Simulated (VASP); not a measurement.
# LiMg2 (Cmcm) in VASP: notebook

One crystal, LiMg2, is run at these levels: r2SCAN; tasks: single point.

Everything below comes from runs of VASP 6.6.1. Logs are shortened: lines on timing, memory, paths and dates and some standing lists are left out, and cuts for length are marked.

### 1 The structure

Symmetry: Cmcm, No. 63, orthorhombic system. Conventional cell: a = 10.459 Å, b = 4.883 Å, c = 4.875 Å, α = 90.00°, β = 90.00°, γ = 90.00°. Li (site symmetry m2m) is surrounded by 8 Mg at 2.95 Å. Mg (site symmetry m) has 4 Li at 2.95 Å and 5 Mg at 3.09 to 3.33 Å as nearest neighbours.

The cell comes from a database or a generator and needn't be the stable form of this composition.

### 2 Single point, r2SCAN

Contents of POSCAR:

```
LiMg2
1.0
    5.2296005275     -2.4415026330      0.0000000000
    5.2296005275      2.4415026330      0.0000000000
    0.0000000000      0.0000000000      4.8747913196
Li Mg
2 4
Direct
    0.7505112977      0.2494887023      0.7500000000
    0.2494887023      0.7505112977      0.2500000000
    0.4096448837      0.9084470299      0.7500000000
    0.0915529701      0.5903551163      0.7500000000
    0.9084470299      0.4096448837      0.2500000000
    0.5903551163      0.0915529701      0.2500000000
```

Contents of INCAR.step1:

```
SYSTEM = LiMg2
PREC = Accurate
ENCUT = 520
ISMEAR = 0
SIGMA = 0.1
LREAL = .FALSE.
LASPH = .TRUE.
NELM = 100
NBANDS = 16
GGA = PE
ALGO = Normal
EDIFF = 1E-4
LWAVE = .TRUE.
LCHARG = .FALSE.
```

Contents of INCAR.step2:

```
SYSTEM = LiMg2
PREC = Accurate
ENCUT = 520
EDIFF = 1E-6
ISMEAR = 0
SIGMA = 0.1
LREAL = .FALSE.
LASPH = .TRUE.
NELM = 100
ALGO = Normal
ISIF = 2
LWAVE = .FALSE.
LCHARG = .TRUE.
METAGGA = R2SCAN
LMIXTAU = .TRUE.
LELF = .TRUE.
LVHAR = .TRUE.
NBANDS = 16
ISTART = 1
```

Contents of KPOINTS:

```
Automatic mesh
0
G
  8 8 8
  0 0 0
```

Potentials or basis: VASP PAW PBE potentials, release 64 (Li_sv, Mg).

The run is started by

```sh
cat potpaw_PBE.64/Li_sv/POTCAR potpaw_PBE.64/Mg/POTCAR > POTCAR
cp INCAR.step1 INCAR
mpirun -np 1 vasp_std > vasp.out
cp INCAR.step2 INCAR
mpirun -np 1 vasp_std > vasp.out
```

OUTCAR:

```text
SYSTEM = LiMg2
   PREC = Accurate
   ENCUT = 520
   EDIFF = 1E-6
   ISMEAR = 0
   LREAL = .FALSE.
   LASPH = .TRUE.
   NELM = 100
   ISIF = 2
   METAGGA = R2SCAN
   ISTART = 1

 ion  position               nearest neighbor table
   1  0.751  0.249  0.750-   5 2.95   6 2.95   5 2.95   6 2.95   3 2.95   4 2.95   4 2.95   3 2.95

   2  0.249  0.751  0.250-   3 2.95   4 2.95   3 2.95   4 2.95   5 2.95   6 2.95   5 2.95   6 2.95

   3  0.410  0.908  0.750-   2 2.95   2 2.95   1 2.95   1 2.95   6 3.09   6 3.09   4 3.10   4 3.10
                             4 3.33   5 3.45   5 3.45   5 3.45   5 3.45
   4  0.092  0.590  0.750-   2 2.95   2 2.95   1 2.95   1 2.95   5 3.09   5 3.09   3 3.10   3 3.10
                             3 3.33   6 3.45   6 3.45   6 3.45   6 3.45
   5  0.908  0.410  0.250-   1 2.95   1 2.95   2 2.95   2 2.95   4 3.09   4 3.09   6 3.10   6 3.10
                             6 3.33   3 3.45   3 3.45   3 3.45   3 3.45
   6  0.590  0.092  0.250-   1 2.95   1 2.95   2 2.95   2 2.95   3 3.09   3 3.09   5 3.10   5 3.10
                             5 3.33   4 3.45   4 3.45   4 3.45   4 3.45

  LATTYP: Found a base centered orthorhombic cell.
 ALAT       =     4.8830052660
 B/A-ratio  =     2.1419598148
 C/A-ratio  =     0.9983178502

  Lattice vectors:

 A1 = (  -5.2296005275,  -2.4415026330,   0.0000000000)
 A2 = (   5.2296005275,  -2.4415026330,   0.0000000000)
 A3 = (   0.0000000000,   0.0000000000,   4.8747913196)

Analysis of symmetry for initial positions (statically):
=====================================================================
 Subroutine PRICEL returns:
 Original cell was already a primitive cell.

 Routine SETGRP: Setting up the symmetry group for a
 base centered orthorhombic supercell.

 Subroutine GETGRP returns: Found  8 space group operations
 (whereof  4 operations were pure point group operations)
 out of a pool of  8 trial point group operations.

The static configuration has the point symmetry C_2h.
 The point group associated with its full space group is D_2h.

Analysis of symmetry for dynamics (positions and initial velocities):
=====================================================================
 Subroutine PRICEL returns:
 Original cell was already a primitive cell.

 Routine SETGRP: Setting up the symmetry group for a
 base centered orthorhombic supercell.

 Subroutine GETGRP returns: Found  8 space group operations
 (whereof  4 operations were pure point group operations)
 out of a pool of  8 trial point group operations.

The dynamic configuration has the point symmetry C_2h.
 The point group associated with its full space group is D_2h.

 Subroutine INISYM returns: Found  8 space group operations
 (whereof  4 operations are pure point group operations),
 and found     1 'primitive' translations

----------------------------------------------------------------------------------------

                                     Primitive cell

  volume of cell :     124.4835

  direct lattice vectors                    reciprocal lattice vectors
     5.229600527 -2.441502633  0.000000000     0.095609597 -0.204791915  0.000000000
     5.229600527  2.441502633  0.000000000     0.095609597  0.204791915  0.000000000
     0.000000000  0.000000000  4.874791320     0.000000000  0.000000000  0.205136986

  length of vectors
     5.771451878  5.771451878  4.874791320     0.226010893  0.226010893  0.205136986

  position of ions in fractional coordinates (direct lattice)
     0.750511298  0.249488702  0.750000000
     0.249488702  0.750511298  0.250000000
     0.409644884  0.908447030  0.750000000
     0.091552970  0.590355116  0.750000000
     0.908447030  0.409644884  0.250000000
     0.590355116  0.091552970  0.250000000

  ion indices of the primitive-cell ions
   primitive index   ion index
                 1           1
                 2           2
                 3           3
                 4           4
                 5           5
                 6           6

----------------------------------------------------------------------------------------

 KPOINTS: Automatic mesh

Automatic generation of k-mesh.
 Grid dimensions read from file:
 generate k-points for:    8    8    8

 Generating k-lattice:

  Cartesian coordinates                     Fractional coordinates (reciprocal lattice)
     0.011951200 -0.025598989  0.000000000     0.125000000  0.000000000  0.000000000
     0.011951200  0.025598989  0.000000000     0.000000000  0.125000000  0.000000000
     0.000000000  0.000000000  0.025642123     0.000000000  0.000000000  0.125000000

  Length of vectors
     0.028251362  0.028251362  0.025642123

  Shift w.r.t. Gamma in fractional coordinates (k-lattice)
     0.000000000  0.000000000  0.000000000

 Subroutine IBZKPT returns following result:
 ===========================================

 Found    105 irreducible k-points:

 Following reciprocal coordinates:
            Coordinates               Weight
  0.000000  0.000000  0.000000      1.000000
  0.125000 -0.000000  0.000000      4.000000
  0.250000 -0.000000  0.000000      4.000000
  0.375000  0.000000  0.000000      4.000000
  0.500000 -0.000000  0.000000      2.000000
  0.125000  0.125000  0.000000      2.000000
[... 16 lines left out ...]
  0.125000 -0.000000  0.125000      8.000000
  0.250000 -0.000000  0.125000      8.000000
 [... further k-points ...]
   k-points           NKPTS =    105   k-points in BZ     NKDIM =    105   number of bands    NBANDS=     16
   number of dos      NEDOS =    301   number of ions     NIONS =      6
   total plane-waves  NPLWV =  82944
   dimension x,y,z NGX =    48 NGY =   48 NGZ =   36
   dimension x,y,z NGXF=    96 NGYF=   96 NGZF=   72
   ions per type =               2   4
   NGX,Y,Z   is equivalent  to a cutoff of  13.83, 13.83, 12.28 a.u.
   NGXF,Y,Z  is equivalent  to a cutoff of  27.65, 27.65, 24.55 a.u.
 SYSTEM =  LiMg2
   PREC   = accura    normal or accurate (medium, high low for compatibility)
   ISTART =      1    job   : 0-new  1-cont  2-samecut
   ICHARG =      0    charge: 1-file 2-atom 10-const
   ISPIN  =      1    spin polarized calculation?
   LNONCOLLINEAR =      F non collinear calculations
   LSORBIT =      F    spin-orbit coupling
   LASPH  =      T    aspherical Exc in radial PAW
   ENCUT  =  520.0 eV  38.22 Ry    6.18 a.u.  10.73 10.73  9.06*2*pi/ulx,y,z
   NELM   =    100;   NELMIN=  2; NELMDL=  0     # of ELM steps
   EDIFF  = 0.1E-05   stopping-criterion for ELM
   LREAL  =      F    real-space projection
   EDIFFG = 0.1E-04   stopping-criterion for IOM
   NSW    =      0    number of steps for IOM
   IBRION =     -1    ionic relax: 0-MD 1-quasi-New 2-CG
   NFREE  =      0    steps in history (QN), initial steepest desc. (CG)
   ISIF   =      2    stress and relaxation
   ISYM   =      2    0-nonsym 1-usesym 2-fastsym
   POTIM  = 0.5000    time-step for ionic-motion
   TEBEG  =    0.0;   TEEND  =   0.0 temperature during run
   PSTRESS=    0.0 pullay stress
   NELECT =      14.0000    total number of electrons
   NUPDOWN=      -1.0000    fix difference up-down
   EMIN   =  10.00;   EMAX   =-10.00  energy-range for DOS
   EFERMI =   0.00;   METHOD = LEGACY
   ISMEAR =     0;   SIGMA  =   0.10  broadening in eV -4-tet -1-fermi 0-gaus
   EFERMI_NEDOS =   21; number of points for ismear=-14 and -15
   IALGO  =     38    algorithm
   IMIX   =      4    mixing-type and parameters
     AMIX     =   0.40;   BMIX     =  1.00
     AMIX_MAG =   1.60;   BMIX_MAG =  1.00
  volume/ion in A,a.u.               =      20.75       140.01
  Fermi-wavevector in a.u.,A,eV,Ry     =   0.790218  1.493296  8.496084  0.624445
  Thomas-Fermi vector in A             =   1.895516
   LORBIT       =      0    0 simple, 1 ext, 2 COOP (PROOUT), +10 PAW based schemes
   METAGGA = R2SCAN    functional components
   LHFCALC =     F    Hartree Fock is set to
   AEXX    =    0.0000 exact exchange contribution
   IVDW    =     0    specifies the selected vdW correction
   LEPSILON=     F    determine dielectric tensor
   LRPA    =     F    only Hartree local field effects (RPA)
 non-spin polarized calculation
 Gauss-broadening in eV      SIGMA  =   0.10
  energy-cutoff  :      520.00
  volume of cell :      124.48
 maximum number of plane-waves:      3378
 NGX is ok and might be reduce to    48
   NGX = 21   NGY = 21   NGZ = 19

 number of electron      14.0000002 magnetization

 Free energy of the ion-electron system (eV)
  ---------------------------------------------------
  ext. energy  EPLUGINS =         0.00000000
  ---------------------------------------------------
  free energy    TOTEN  =       -21.73395913 eV

  energy without entropy =      -21.72485069  energy(sigma->0) =      -21.72940491

 E-fermi :   2.1475     XC(G=0):  -8.7812

 val. band max:        2.1422314452   @ k =   0.5000   0.3750   0.1250
 cond. band min:       2.1540839730   @ k =   0.3750   0.3750   0.3750
 fundamental gap:      0.0118525278
 Fermi energy:         2.1475313714

 k-point     1 :       0.0000    0.0000    0.0000
  band No.  band energies     occupation
      1     -45.5715      2.00000
      2     -45.5679      2.00000
      3      -4.4173      2.00000
      4       0.9018      2.00000
      5       1.1962      2.00000
      6       1.3411      2.00000
[... 8 lines left out ...]
     15       8.5391      0.00000
     16       8.5758      0.00000

 k-point     2 :       0.1250   -0.0000    0.0000
  band No.  band energies     occupation
      1     -45.5714      2.00000
      2     -45.5681      2.00000
      3      -4.2987      2.00000
      4       0.5501      2.00000
      5       1.2162      2.00000
      6       1.3160      2.00000
[... 8 lines left out ...]
     15       7.7648      0.00000
     16       8.0059      0.00000

 k-point     3 :       0.2500   -0.0000    0.0000
  band No.  band energies     occupation
      1     -45.5710      2.00000
      2     -45.5685      2.00000
      3      -3.9434      2.00000
      4      -0.2225      2.00000
      5       0.2516      2.00000
      6       1.2249      2.00000
[... 8 lines left out ...]
     15       6.9880      0.00000
     16       8.3419      0.00000

 k-point     4 :       0.3750    0.0000    0.0000
  band No.  band energies     occupation
      1     -45.5704      2.00000
      2     -45.5691      2.00000
      3      -3.3529      2.00000
      4      -1.4828      2.00000
      5       0.1641      2.00000
      6       0.6542      2.00000
[... 8 lines left out ...]
     15       7.7395      0.00000
     16       7.8502      0.00000

 k-point     5 :       0.5000   -0.0000    0.0000
  band No.  band energies     occupation
      1     -45.5698      2.00000
      2     -45.5697      2.00000
      3      -2.5327      2.00000
      4      -2.5285      2.00000
      5       0.2958      2.00000
      6       0.3003      2.00000
[... 8 lines left out ...]
     15       7.6995      0.00000
     16       7.7045      0.00000

 k-point     6 :       0.1250    0.1250    0.0000
  band No.  band energies     occupation
      1     -45.5715      2.00000
      2     -45.5680      2.00000
      3      -4.3408      2.00000
      4      -0.1096      2.00000
      5       1.2818      2.00000
      6       1.9488      1.99505
[... 8 lines left out ...]
     15       8.2321      0.00000
     16       8.3531      0.00000
[... 267 lines left out ...]
 k-point    21 :       0.5000    0.5000    0.0000
  band No.  band energies     occupation
      1     -45.5716      2.00000
      2     -45.5679      2.00000
      3      -3.5766      2.00000
      4      -2.3362      2.00000
      5       1.1792      2.00000
      6       2.4933      0.00000
[... 8 lines left out ...]
     15       7.3712      0.00000
     16       7.5693      0.00000

 k-point    22 :       0.0000    0.0000    0.1250
  band No.  band energies     occupation
      1     -45.5714      2.00000
      2     -45.5681      2.00000
      3      -4.3176      2.00000
      4       0.2967      2.00000
      5       1.0015      2.00000
      6       1.4115      2.00000
[... 8 lines left out ...]
     15       7.5246      0.00000
     16       8.2501      0.00000

 k-point    23 :       0.1250   -0.0000    0.1250
  band No.  band energies     occupation
      1     -45.5713      2.00000
      2     -45.5682      2.00000
      3      -4.1992      2.00000
      4       0.3947      2.00000
      5       0.6402      2.00000
      6       1.3356      2.00000
[... 8 lines left out ...]
     15       6.9754      0.00000
     16       8.5282      0.00000

 k-point    24 :       0.2500   -0.0000    0.1250
  band No.  band energies     occupation
      1     -45.5709      2.00000
      2     -45.5686      2.00000
      3      -3.8444      2.00000
      4      -0.1466      2.00000
      5       0.3373      2.00000
      6       0.7394      2.00000
[... 8 lines left out ...]
     15       7.8894      0.00000
     16       7.9217      0.00000

 [... further k-points ...]

------------------------ aborting loop because EDIFF is reached ----------------------------------------

  FORCE on cell =-STRESS in cart. coord.  units (eV):
  Direction    XX          YY          ZZ          XY          YZ          ZX
  --------------------------------------------------------------------------------------
  -------------------------------------------------------------------------------------
  Total       -0.2325789     -0.2572679     -0.2328275      0.0000000      0.0000000      0.0000000
  in kB       -2.9934307     -3.3111929     -2.9966297      0.0000000      0.0000000      0.0000000
  external PRESSURE =      -3.1004178 kB  Pullay stress =       0.0000000 kB

 VOLUME and BASIS-vectors are now :
 -----------------------------------------------------------------------------
  energy-cutoff  :      520.00
  volume of cell :      124.48
      direct lattice vectors                 reciprocal lattice vectors
     5.229600527 -2.441502633  0.000000000     0.095609597 -0.204791915  0.000000000
     5.229600527  2.441502633  0.000000000     0.095609597  0.204791915  0.000000000
     0.000000000  0.000000000  4.874791320     0.000000000  0.000000000  0.205136986

 POSITION                                       TOTAL-FORCE (eV/Angst)
 -----------------------------------------------------------------------------------
      5.22960     -1.22325      3.65609         0.000000     -0.051305      0.000000
      5.22960      1.22325      1.21870         0.000000      0.051305     -0.000000
      6.89309      1.21783      3.65609         0.002377      0.002072     -0.000000
      3.56611      1.21783      3.65609        -0.002377      0.002072     -0.000000
      6.89309     -1.21783      1.21870         0.002377     -0.002072     -0.000000
      3.56611     -1.21783      1.21870        -0.002377     -0.002072     -0.000000
 -----------------------------------------------------------------------------------
    total drift:                                0.000000      0.000000     -0.000000

  FREE ENERGIE OF THE ION-ELECTRON SYSTEM (eV)
  ---------------------------------------------------
  free  energy   TOTEN  =       -21.7339591318 eV

  energy  without entropy=      -21.7248506874  energy(sigma->0) =      -21.72940491
```

It took 8.9 min on 1 thread of Intel Xeon Platinum 8488C (Sapphire Rapids), shared host; peak memory 0.41 GiB.

What came out:

```yaml
Free_energy: -21.7340 eV
Largest_force: 0.051 eV/Å
Band_gap_on_the_k_mesh: none (metal or under the smearing width)
```

Forces on the atoms (eV/Å):
```
Li   0.000 -0.051  0.000
Li   0.000  0.051  0.000
Mg   0.002  0.002  0.000
Mg  -0.002  0.002  0.000
Mg   0.002 -0.002  0.000
Mg  -0.002 -0.002  0.000
```

Caveat: the cutoff is under 1.25 times the usual one of these potentials, so pressure, stress and relaxed cells hold a basis-set (Pulay) error; the PAW data sets were made with another functional, which shifts forces and pressure a little.

(Part 1 of 2 ends here.)
